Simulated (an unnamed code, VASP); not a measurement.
# AlAs: VASP beside the unnamed code

Wanted: the spread between two codes on one cell, functional and k mesh.

Main program and level: unnamed code; plane waves, with VASP 6.6.1 beside it; single point at PBEsol.

**1. Set-up**

Symmetry: F-43m, No. 216, cubic system. The conventional cell has a = 5.661 Å, b = 5.661 Å, c = 5.661 Å, α = 90.00°, β = 90.00°, γ = 90.00°. Nearest to As lie 4 Al at 2.45 Å. Nearest to Al lie 4 As at 2.45 Å. Farther neighbours are not listed.

Coordinates:

```cif
data_structure
_symmetry_space_group_name_H-M 'F-43m'
_symmetry_Int_Tables_number 216
_cell_length_a 5.6608
_cell_length_b 5.6608
_cell_length_c 5.6608
_cell_angle_alpha 90.000
_cell_angle_beta 90.000
_cell_angle_gamma 90.000
_cell_volume 181.40
loop_
_atom_site_label
_atom_site_type_symbol
_atom_site_symmetry_multiplicity
_atom_site_Wyckoff_symbol
_atom_site_fract_x
_atom_site_fract_y
_atom_site_fract_z
_atom_site_occupancy
As1 As 4 c 0.25000 0.25000 0.25000 1
Al1 Al 4 a 0.00000 0.00000 0.00000 1
```

**2. The unnamed code: single point, PBEsol**

The unnamed code runs on its default PAW (the set named soft_2) files.

With cell and atoms fixed, the geometry can't cause a difference; cores, projectors, grids and the points listed under the comparison can.

input.yaml

```yaml
crystal:
  lattice:
    - [0.0, 2.8304, 2.8304]
    - [2.8304, 0.0, 2.8304]
    - [2.8304, 2.8304, 0.0]
  atoms:
    - { symbol: As, position: [0.75, 0.75, 0.75] }
    - { symbol: Al, position: [0.0, 0.0, 0.0] }
hamiltonian:
  xc: pbesol
  pseudopotentials: { kind: paw }
kpoints:
  mp_grid: { grid: [10, 10, 10] }
scf:
  occupations: { method: gaussian, width: 0.05 }
  n_extra_bands: 4
output:
  forces: true
  stress: true
  eigenvalues: true
  write_density: true
  write_potential: true
  elf: true
  volumetric_format: npy
```

Started as:

```
> dft run input.yaml --threads 2 --pin off --max-ram 4608MiB --backend cpu --events-out ev --progress --plain --runs-dir out
```

Numbers of over 12 decimals in the logs are rounded to 6 here.

Log:

```text
scf.n_extra_bands = 4 over 9 filled bands (N_el = 18.0): the run solves 13 bands
Engine: dft, aarch64-unknown-linux-gnu
Pseudopotentials: kind: paw
Pseudopotential: As, paw, valence charge 15, recommended cutoff 420 eV (normal), As.paw
Pseudopotential: Al, paw, valence charge 3, recommended cutoff 420 eV (normal), Al.paw
Functional definition: PBEsol
  exchange = pbesol_x
  correlation = pbesol_c
Crystal: 2 atoms, lattice volume = 45.350 Å³
Basis set: ecut = 420 eV, 893 PW (Γ), exchange–correlation on 54×54×54 points (8 copies of the dense FFT grid, shifted against one another)
Bands: 13, of which v1, the nominal top of the filled ones, is band 9 counted from 1 (8 counted from 0)
Symmetry: 24 space group operations
Space group: F-43m (ITA 216), of the structure as read, at distance tolerance 3.6e-5 Å
k-points: 47 of 1000 (time reversal used)
Non-local potential: As, projectors of the file, l = 0: 2, l = 1: 2, l = 2: 3, l = 3: 1
Non-local potential: Al, projectors of the file, l = 0: 2, l = 1: 2, l = 2: 1
PAW form: soft (Blöchl's): semilocal exchange-correlation on the pseudo side does not see the compensation charge
PAW frozen core: As, regenerated for the run's functional, and the local potential with it (the file was generated under x = pbe(κ = 0.804, μ = 0.219515), c = pbe(β = 0.066725))
PAW frozen core: Al, regenerated for the run's functional, and the local potential with it (the file was generated under x = pbe(κ = 0.804, μ = 0.219515), c = pbe(β = 0.066725))
PAW one-centre angular grid: As, 590 points (default); XC on 64 Gauss nodes
PAW one-centre angular grid: Al, 110 points (default); XC on 64 Gauss nodes
Initial density: superposition of atomic densities (neutral atoms: chi_scale 0, normalization atom), corrected by the library's trained network
Initial wavefunctions: pseudopotential atomic-orbital guess
Functional: x = pbesol(κ = 0.804, μ = 0.123457), c = pbesol(β = 0.046)
SCF iter   1: F=—  HF=-5338.444866 eV  |F-HF|=—  |Δ(HF+E_count)|=         —  Δρ=2.76e-3  dr2=6.07e-3  ethr=1.77e-3  ⟨swp⟩=5.6  Hψ=3702  notcnv=0
preconditioner: auto → none  [insulator: Δε(μ)=1.292 eV  Ē_g=9.855 eV  σ=0.050 eV  W_gap=1.00  n_scr=14 (ndim 8)  ℏωp=15.6 eV  f_vac=0.006  D(μ)=0.00/eV (n_scr^D=0)  ε∞_Penn≈3.5]
SCF iter   2: F=—  HF=-5338.443067 eV  |F-HF|=—  |Δ(HF+E_count)|=   1.80e-3  Δρ=1.11e-3  dr2=5.63e-4  ethr=3.37e-5  ⟨swp⟩=2.7  Hψ=1347  notcnv=0
SCF iter   3: F=—  HF=-5338.443066 eV  |F-HF|=—  |Δ(HF+E_count)|=   9.48e-7  Δρ=3.57e-4  dr2=5.47e-5  ethr=3.13e-6  ⟨swp⟩=2.0  Hψ=796  notcnv=0
SCF iter   4: F=—  HF=-5338.443046 eV  |F-HF|=—  |Δ(HF+E_count)|=   2.02e-5  Δρ=8.20e-5  dr2=1.68e-6  ethr=3.04e-7  ⟨swp⟩=2.6  Hψ=941  notcnv=0
SCF iter   5: F=—  HF=-5338.443047 eV  |F-HF|=—  |Δ(HF+E_count)|=   7.99e-7  Δρ=1.00e-5  dr2=2.47e-8  ethr=9.32e-9  ⟨swp⟩=2.0  Hψ=1007  notcnv=0
SCF iter   6: F=-5338.443047 eV  HF=-5338.443047 eV  |F-HF|=4.83e-9  |Δ(HF+E_count)|=   7.95e-8  Δρ=3.12e-6  dr2=2.81e-9  ethr=1.37e-10  ⟨swp⟩=7.0  Hψ=3332  notcnv=0
SCF 1 converged in 6 iterations: F = -5338.443047 eV  dr2 = 2.81e-9
  greatest PAW one-centre occupation: 0.999 electrons in one spin orbital (limit 2), on the As atom at site 0 (counted from 0), in its partial waves of l = 2
SCF converged after 6 iterations
Free energy (F): -5338.443047 eV
Harris-Foulkes:  -5338.443047 eV  (|F-HF|=4.83e-9)
Internal energy: -5338.443047 eV  (E = F + TS)
E sigma→0 (E₀):  -5338.443047 eV
Fermi energy:    6.937654 eV
--- Per-component energies (eV) ---
  E_band       = -268.536881
  E_kinetic    = 126.739737
  E_local      = -2115.959214  (includes V_loc(G=0)·N_el)
  E_nonlocal   = -657.625301
  E_hartree    = 1130.036437
  E_xc         = -118.031088
  E_vxc        = -108.398411  (∫ρ·V_xc dr)
  E_paw        = -2248.253132  (= ΣΔE_a)
  E_vpaw       = 226.631233  (= ΣTr[D̂ρ^β])
  E_aug_tail   = 0.000005  (compensation charges beyond the density's cutoff)
  E_ewald      = -1456.336059
  E_core_change = 0.985568  (= ΣΔE_core)
  E_smearing   = -0.000000  (= −TS)
  E_closure    = -0.000000  (closes the sum)
  Σ components = -5338.443047   (vs F -5338.443047, Δ=0.00e0)
--- Forces (eV/Å), atoms counted from 1 ---
  atom   1  As     0.00000000     0.00000000    -0.00000000
  atom   2  Al    -0.00000000     0.00000000     0.00000000
  max |Σ_I F_I| component: 1.90e-16 eV/Å
--- Stress (GPa, compression-positive) ---
        0.539694       0.000000      -0.000000
       -0.000000       0.539694       0.000000
       -0.000000       0.000000       0.539694
  P = ⅓ Tr σ = 0.5397 GPa (5.397 kbar)
--- Band table (eV; the first three rows and the last of 47) ---
  k-point 0: bands = [... 5 lower, -5.6156, 6.2720, 6.2720, 6.2720, 8.2345, 10.5469, 10.5469, 10.5469]
  k-point 1: bands = [... 5 lower, -5.5171, 5.2242, 6.1646, 6.1646, 8.8897, 10.7367, 10.7385, 10.7385]
  k-point 2: bands = [... 5 lower, -5.2347, 3.6278, 5.9227, 5.9227, 8.9759, 11.0831, 11.0831, 11.8902]
  k-point 46: bands = [... 5 lower, -3.6184, 1.1498, 3.1617, 3.4750, 9.9341, 10.9856, 12.5929, 13.2544]
```

Elapsed: 1.5 s, on 2 threads of Arm Neoverse V2, shared host; peak memory 0.28 GiB; 2.9 s of CPU time.

The run ends at a pressure of 0.54 GPa.

**3. VASP: single point, PBEsol**

The same cell, functional, mesh and smearing now go to VASP, with its own data sets and cutoff.

Lines of VASP's logs that name or quote its potential files are left out.

INCAR

```
SYSTEM = AlAs
PREC = Accurate
ENCUT = 400
EDIFF = 1E-05
NELM = 100
ISMEAR = 0
SIGMA = 0.05
LREAL = .FALSE.
ALGO = Normal
GGA = PS
NBANDS = 10
LORBIT = 11
LWAVE = .FALSE.
LCHARG = .FALSE.
KPAR = 2
```

POSCAR

```
AlAs
1.0
    0.0000000000      2.8304000000      2.8304000000
    2.8304000000      0.0000000000      2.8304000000
    2.8304000000      2.8304000000      0.0000000000
As Al
1 1
Direct
    0.7500000000      0.7500000000      0.7500000000
    0.0000000000      0.0000000000      0.0000000000
```

KPOINTS

```
Automatic mesh
0
Gamma
10 10 10
0 0 0
```

PAW data sets: As and Al (PBE family, release 64).

Started as:

```
> mpirun -np 2 vasp_std
```

Log:

```text
[banner, memory and clock lines left out]
running    2 mpi-ranks, on    1 nodes
 distrk:  each k-point on    1 cores,    2 groups
 distr:  one band on    1 cores,    1 groups

 POSCAR found type information on POSCAR AsAl
 POSCAR found :  2 types and       2 ions
|                                                                             |
|               ----> ADVICE to this user running VASP <----                  |
|                                                                             |
|     You enforced a specific xc type in the INCAR file but a different       |
|     [... a line on the potential file left out ...]
|     I HOPE YOU KNOW WHAT YOU ARE DOING!                                     |
|                                                                             |

 LDA part: xc-table for (Slater+PW92), standard interpolation
 POSCAR, INCAR and KPOINTS ok, starting setup
 FFT: planning ... GRIDC
 FFT: planning ... GRID_SOFT
 FFT: planning ... GRID
 WAVECAR not read
 entering main loop
       N       E                     dE             d eps       ncg     rms          rms(c)
DAV:   1     0.115929217201E+02    0.11593E+02   -0.25957E+03   948   0.475E+02
DAV:   2    -0.950355965531E+01   -0.21096E+02   -0.20001E+02  1280   0.833E+01
DAV:   3    -0.103256667731E+02   -0.82211E+00   -0.82061E+00  1126   0.171E+01
DAV:   4    -0.103317381536E+02   -0.60714E-02   -0.60710E-02  1146   0.178E+00
DAV:   5    -0.103318220032E+02   -0.83850E-04   -0.83849E-04  1094   0.200E-01    0.327E+00
DAV:   6    -0.101120970690E+02    0.21972E+00   -0.36307E-01  1002   0.233E+00    0.187E+00
DAV:   7    -0.100651322787E+02    0.46965E-01   -0.17718E-01  1122   0.173E+00    0.654E-01
DAV:   8    -0.100633780199E+02    0.17543E-02   -0.11058E-02  1004   0.522E-01    0.925E-02
DAV:   9    -0.100633966289E+02   -0.18609E-04   -0.48877E-04  1034   0.127E-01    0.455E-02
DAV:  10    -0.100634432087E+02   -0.46580E-04   -0.58618E-05  1070   0.450E-02    0.623E-03
DAV:  11    -0.100634447967E+02   -0.15879E-05   -0.42638E-06   598   0.110E-02
   1 F= -.10063445E+02 E0= -.10063445E+02  d E =-.481629E-14
```

OUTCAR, selected parts (step 3):

```text
ion  position               nearest neighbor table
   1  0.750  0.750  0.750-   2 2.45   2 2.45   2 2.45   2 2.45
   2  0.000  0.000  0.000-   1 2.45   1 2.45   1 2.45   1 2.45

  LATTYP: Found a face centered cubic cell.
 ALAT       =     5.6608000000

 Subroutine GETGRP returns: Found 24 space group operations
 (whereof 24 operations were pure point group operations)

The static configuration has the point symmetry T_d .

 Found     47 irreducible k-points:

   k-points           NKPTS =     47   k-points in BZ     NKDIM =     47   number of bands    NBANDS=     10

   dimension x,y,z NGX =    28 NGY =   28 NGZ =   28
   dimension x,y,z NGXF=    56 NGYF=   56 NGZF=   56

   ENCUT  =  400.0 eV  29.40 Ry    5.42 a.u.   6.53  6.53  6.53*2*pi/ulx,y,z

   NELECT =       8.0000    total number of electrons

 k-points in reciprocal lattice and weights: Automatic mesh
   0.00000000  0.00000000  0.00000000       0.001
   0.10000000  0.00000000  0.00000000       0.008
   0.20000000  0.00000000  0.00000000       0.008
   0.30000000  0.00000000  0.00000000       0.008
   0.40000000  0.00000000  0.00000000       0.008
   0.50000000  0.00000000  0.00000000       0.004
   0.10000000  0.10000000  0.00000000       0.006
   0.20000000  0.10000000  0.00000000       0.024
   0.30000000  0.10000000  0.00000000       0.024
[...]
-0.30000000  0.40000000  0.20000000       0.024
  -0.30000000  0.50000000  0.20000000       0.012

 average (electrostatic) potential at core
       1 -49.4207       2 -75.9424

 E-fermi :   4.0438

 k-point     1 :       0.0000    0.0000    0.0000
  band No.  band energies     occupation
      1      -8.0868      2.00000
      2       3.8010      2.00000
      3       3.8010      2.00000
      4       3.8010      2.00000
      5       5.7805      0.00000
      6       8.0641      0.00000
      7       8.0641      0.00000
      8       8.0641      0.00000
      9      12.5125      0.00000
    ...

 k-point     2 :       0.1000    0.0000    0.0000
  band No.  band energies     occupation
      1      -7.9880      2.00000
      2       2.7532      2.00000
      3       3.6931      2.00000
      4       3.6931      2.00000
      5       6.4308      0.00000
      6       8.2564      0.00000
      7       8.2564      0.00000
      8       8.2581      0.00000
      9      12.3157      0.00000
    ...

 k-point     3 :       0.2000    0.0000    0.0000
  band No.  band energies     occupation
      1      -7.7047      2.00000
      2       1.1534      2.00000
      3       3.4500      2.00000
      4       3.4500      2.00000
      5       6.5075      0.00000
      6       8.6017      0.00000
      7       8.6017      0.00000
      8       9.4216      0.00000
      9      11.9288      0.00000
    ...

  Total        0.2322868      0.2322868      0.2322868      0.0000000      0.0000000     -0.0000000
  in kB        8.2065697      8.2065697      8.2065697      0.0000000      0.0000000     -0.0000000
  external PRESSURE =       8.2065697 kB  Pullay stress =       0.0000000 kB

  energy-cutoff  :      400.00
  volume of cell :       45.35
      direct lattice vectors                 reciprocal lattice vectors
     0.000000000  2.830400000  2.830400000    -0.176653477  0.176653477  0.176653477
     2.830400000  0.000000000  2.830400000     0.176653477 -0.176653477  0.176653477
     2.830400000  2.830400000  0.000000000     0.176653477  0.176653477 -0.176653477

 POSITION                                       TOTAL-FORCE (eV/Angst)
 -----------------------------------------------------------------------------------
      4.24560      4.24560      4.24560         0.000000      0.000000      0.000000
      0.00000      0.00000      0.00000        -0.000000     -0.000000     -0.000000
 -----------------------------------------------------------------------------------
    total drift:                               -0.000000     -0.000000     -0.000000

  FREE ENERGIE OF THE ION-ELECTRON SYSTEM (eV)
  ---------------------------------------------------
  free  energy   TOTEN  =       -10.0634447967 eV

  energy  without entropy=      -10.0634447967  energy(sigma->0) =      -10.06344480

 total charge
# of ion       s       p       d       tot
------------------------------------------
    1        1.197   1.683   0.024   2.904
    2        0.403   0.369   0.000   0.772
--------------------------------------------------
tot          1.600   2.051   0.024   3.676

[... 3 further parts left out ...]
```

The run ends at a pressure of 0.82 GPa.

**4. Comparison**

Known differences besides the PAW data sets themselves: the data sets hold 18 valence electrons in the unnamed code (default PAW (the set named soft_2) files) and 8 in VASP; the cutoff is 420 eV in the unnamed code and 400 eV in VASP; the unnamed code makes its cores anew for this functional, VASP keeps those of its PBE data sets; VASP leaves aspherical gradient terms in its spheres out (LASPH is not set), the unnamed code keeps them. Total energies have different zeros and are not compared.

Compared:

```tsv
quantity	unnamed code	VASP	difference
pressure (GPa)	0.54	0.82	-0.28
gap on the k mesh (eV)	1.331	1.320	+0.012
```

**5. What came out**

```yaml
difference_in_gap_on_the_k_mesh_single_point_pbesol: 0.012 eV
```

What this shows: The difference in gap on the k mesh is 0.012 eV (single point, PBEsol), within the 0.08 eV picked in this series as the mark of a large difference. 1 further run on this material is not shown. Differences of this kind measure data sets and numerical settings, not the functional's error against experiment.

[Lines on the potential files, build, host, timing and source positions are cut from VASP's logs without a mark.]

[Logs are printed without paths, hosts, clocks, repeated set-up lines and the standing remarks that a program may print on its own settings, such as how far it seeks lower states.]

[Hosts, paths, dates, database ids (printed as entryN), source tags and the programs' standing remarks are cut or masked in the printed files.]
